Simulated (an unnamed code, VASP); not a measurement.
# Be36H (interstitial H in hcp Be, hop from a tetrahedral to the next octahedral site): VASP beside the unnamed code, part 2 of 2

Aim: how closely do two programs agree when they are given the same cell, functional and k mesh? The unnamed-code run is a path of several images between two structures; VASP solves one of them, and the two are compared there.

VASP 6.6.1 and the unnamed code.

So far: Set-up; the unnamed code: path of images, PBEsol.

## (3) VASP: single point, PBEsol

Level of this step: VASP Kohn-Sham DFT of a periodic cell, PBEsol, VASP PAW PBE potentials, recommended; plane waves and PAW (Be, H) (VASP).

The same cell, functional, mesh and smearing now go to VASP, with its own data sets.

Lines of VASP's logs that name or quote its potential files are left out.

File INCAR:

```
ALGO = Normal
EDIFF = 1E-6
ENCUT = 520
GGA = PS
ISIF = 2
ISMEAR = 1
LASPH = T
LCHARG = F
LREAL = Auto
LWAVE = F
NBANDS = 60
NELM = 60
PREC = Accurate
SIGMA = 0.1
```

File POSCAR:

```
Be36H
1.0
    6.7641057400      0.0000000000      0.0000000000
   -3.3820528700      5.8578874000      0.0000000000
    0.0000000000      0.0000000000      7.1175776600
Be H
36 1
Direct
    0.1120863832      0.2225184458      0.1262419664
    0.2216187365      0.1099041269      0.3764269430
    0.1110316144      0.2215383997      0.6264962903
    0.2220461090      0.1107588719      0.8764774054
    0.1120865128      0.5562346589      0.1262419664
    0.1977749575      0.4322208378      0.3748573078
    0.1110316979      0.5561598879      0.6264962903
    0.2225910545      0.4446288947      0.8755154208
    0.1111110964      0.8888888851      0.1275063011
    0.2216187567      0.7783812983      0.3764269430
    0.1111110964      0.8888888851      0.6256427696
    0.2220461439      0.7779540112      0.8764774054
    0.4437654087      0.2225184458      0.1262419664
    0.5524363317      0.1095514400      0.3766714082
    0.4438401314      0.2215383997      0.6264962903
    0.5567077358      0.1116871929      0.8764505704
    0.4444444603      0.5555555745      0.1223530029
    0.5677792265      0.4322208378      0.3748573078
    0.4444444603      0.5555555745      0.6254178335
    0.5553710385      0.4446288947      0.8755154208
    0.4437655055      0.8879136188      0.1262419664
    0.5677791970      0.8022250479      0.3748573078
    0.4438402304      0.8889684360      0.6264962903
    0.5553711401      0.7774089341      0.8755154208
    0.7777778243      0.2222222640      0.1299002335
    0.8904484929      0.1095514400      0.3766714082
    0.7777778243      0.2222222640      0.6237967764
    0.8883128417      0.1116871929      0.8764505704
    0.7774814923      0.5562346589      0.1262419664
    0.8904485629      0.4475637412      0.3766714082
    0.7784615362      0.5561598879      0.6264962903
    0.8883128100      0.4432922354      0.8764505704
    0.7774814595      0.8879136188      0.1262419664
    0.8900958878      0.7783812983      0.3764269430
    0.7784615517      0.8889684360      0.6264962903
    0.8892412135      0.7779540112      0.8764774054
    0.4444444603      0.5555555745      0.3972559395
```

File KPOINTS:

```
k-points
0
Gamma
  5 5 4
```

The projector-augmented-wave data sets are Be and H (PBE family, release 64).

On the command line:

```
> mpirun -np 1 vasp_std > vasp.out
```

Numbers of over 12 decimals in the logs are rounded to 6 here.

The log of the run:

```text
[banner, memory and clock lines left out]
POSCAR found type information on POSCAR BeH
[...]
|                                                                             |
|                                                                             |
|     You enforced a specific xc type in the INCAR file but a different       |
|     [... a line on the potential file left out ...]
|     I HOPE YOU KNOW WHAT YOU ARE DOING!                                     |
|                                                                             |

 LDA part: xc-table for (Slater+PW92), standard interpolation
 POSCAR, INCAR and KPOINTS ok, starting setup
[...]
entering main loop
N       E                     dE             d eps       ncg     rms          rms(c)
DAV:   1     0.851361135895E+02    0.85136E+02   -0.28332E+04  2040   0.104E+03
DAV:   2    -0.134601843043E+03   -0.21974E+03   -0.20400E+03  2672   0.189E+02
DAV:   3    -0.146129595671E+03   -0.11528E+02   -0.11189E+02  2488   0.360E+01
DAV:   4    -0.146317458556E+03   -0.18786E+00   -0.18692E+00  2560   0.545E+00
[...]
DAV:  11    -0.145534391091E+03    0.29765E-07   -0.12159E-05  2424   0.110E-02    0.286E-03
DAV:  12    -0.145534392960E+03   -0.18695E-05   -0.12701E-06  1708   0.336E-03    0.103E-03
DAV:  13    -0.145534393695E+03   -0.73487E-06   -0.12534E-07  1404   0.148E-03
   1 F= -.14553439E+03 E0= -.14553427E+03  d E =-.374772E-03
```

Parts of OUTCAR (step 3):

```text
 POSITION                                       TOTAL-FORCE (eV/Angst)
 -----------------------------------------------------------------------------------
      0.00559      1.30349      0.89854        -0.002180     -0.002689     -0.000139
      1.12735      0.64381      2.67925        -0.000000     -0.001121     -0.001697
      0.00177      1.29775      4.45914        -0.000016      0.000386      0.000448
      1.12735      0.64881      6.23840        -0.000000     -0.002528      0.002280
     -1.12305      3.25836      0.89854        -0.003419     -0.000543     -0.000139
     -0.12402      2.53190      2.66808        -0.002841     -0.001640      0.000257
     -1.12993      3.25792      4.45914         0.000326     -0.000207      0.000448
      0.00187      2.60459      6.23155        -0.002403     -0.001387     -0.005159
     -2.25470      5.20701      0.90754        -0.000000      0.000000      0.000547
     -1.13347      4.55967      2.67925        -0.000971      0.000561     -0.001697
     -2.25470      5.20701      4.45306         0.000000      0.000000      0.000768
     -1.12914      4.55717      6.23840        -0.002190      0.001264      0.002280
      2.24911      1.30349      0.89854         0.002180     -0.002689     -0.000139
      3.36623      0.64174      2.68099         0.003195      0.001844     -0.000453
[...]
-----------------------------------------------------------------------------------
    total drift:                                0.000001     -0.000002     -0.000450

  FREE ENERGIE OF THE ION-ELECTRON SYSTEM (eV)
  ---------------------------------------------------
  free  energy   TOTEN  =      -145.5343936952 eV

  energy  without entropy=     -145.5340189232  energy(sigma->0) =     -145.53426877
```

The run ends at a pressure of 2.34 GPa, with forces up to 0.0059 eV/Å.

## (4) Side by side

Known differences besides the potentials themselves: the cutoff is 420 eV in the unnamed code and 520 eV in VASP (PREC = Accurate, projectors in real space); the unnamed code makes its cores anew for this functional, VASP keeps those of its PBE data sets. Total energies have different zeros and are not compared.

The largest component of a force difference here is 6 meV/Å.

## (5) Results

```
r.m.s. force difference (single point, PBEsol) : 0.93 meV/Å
```

**Reading.** The r.m.s. force difference is 0.93 meV/Å (single point, PBEsol), within the 12 meV/Å picked in this series as the mark of a large difference. Such differences can come from data sets, numerical settings and the points named under the comparisons, not from the functional's error against experiment.

[Lines on the potential files, build, host, timing and source positions are cut from VASP's logs without a mark.]

[Logs are printed without paths, hosts, clocks, repeated set-up lines and the standing remarks that a program may print on its own settings, such as how far it seeks lower states.]

[Hosts, paths, dates, database ids (printed as entryN), source tags and the programs' standing remarks are cut or masked in the printed files.]

[VASP runs that did not converge can be left out without a line of their own.]
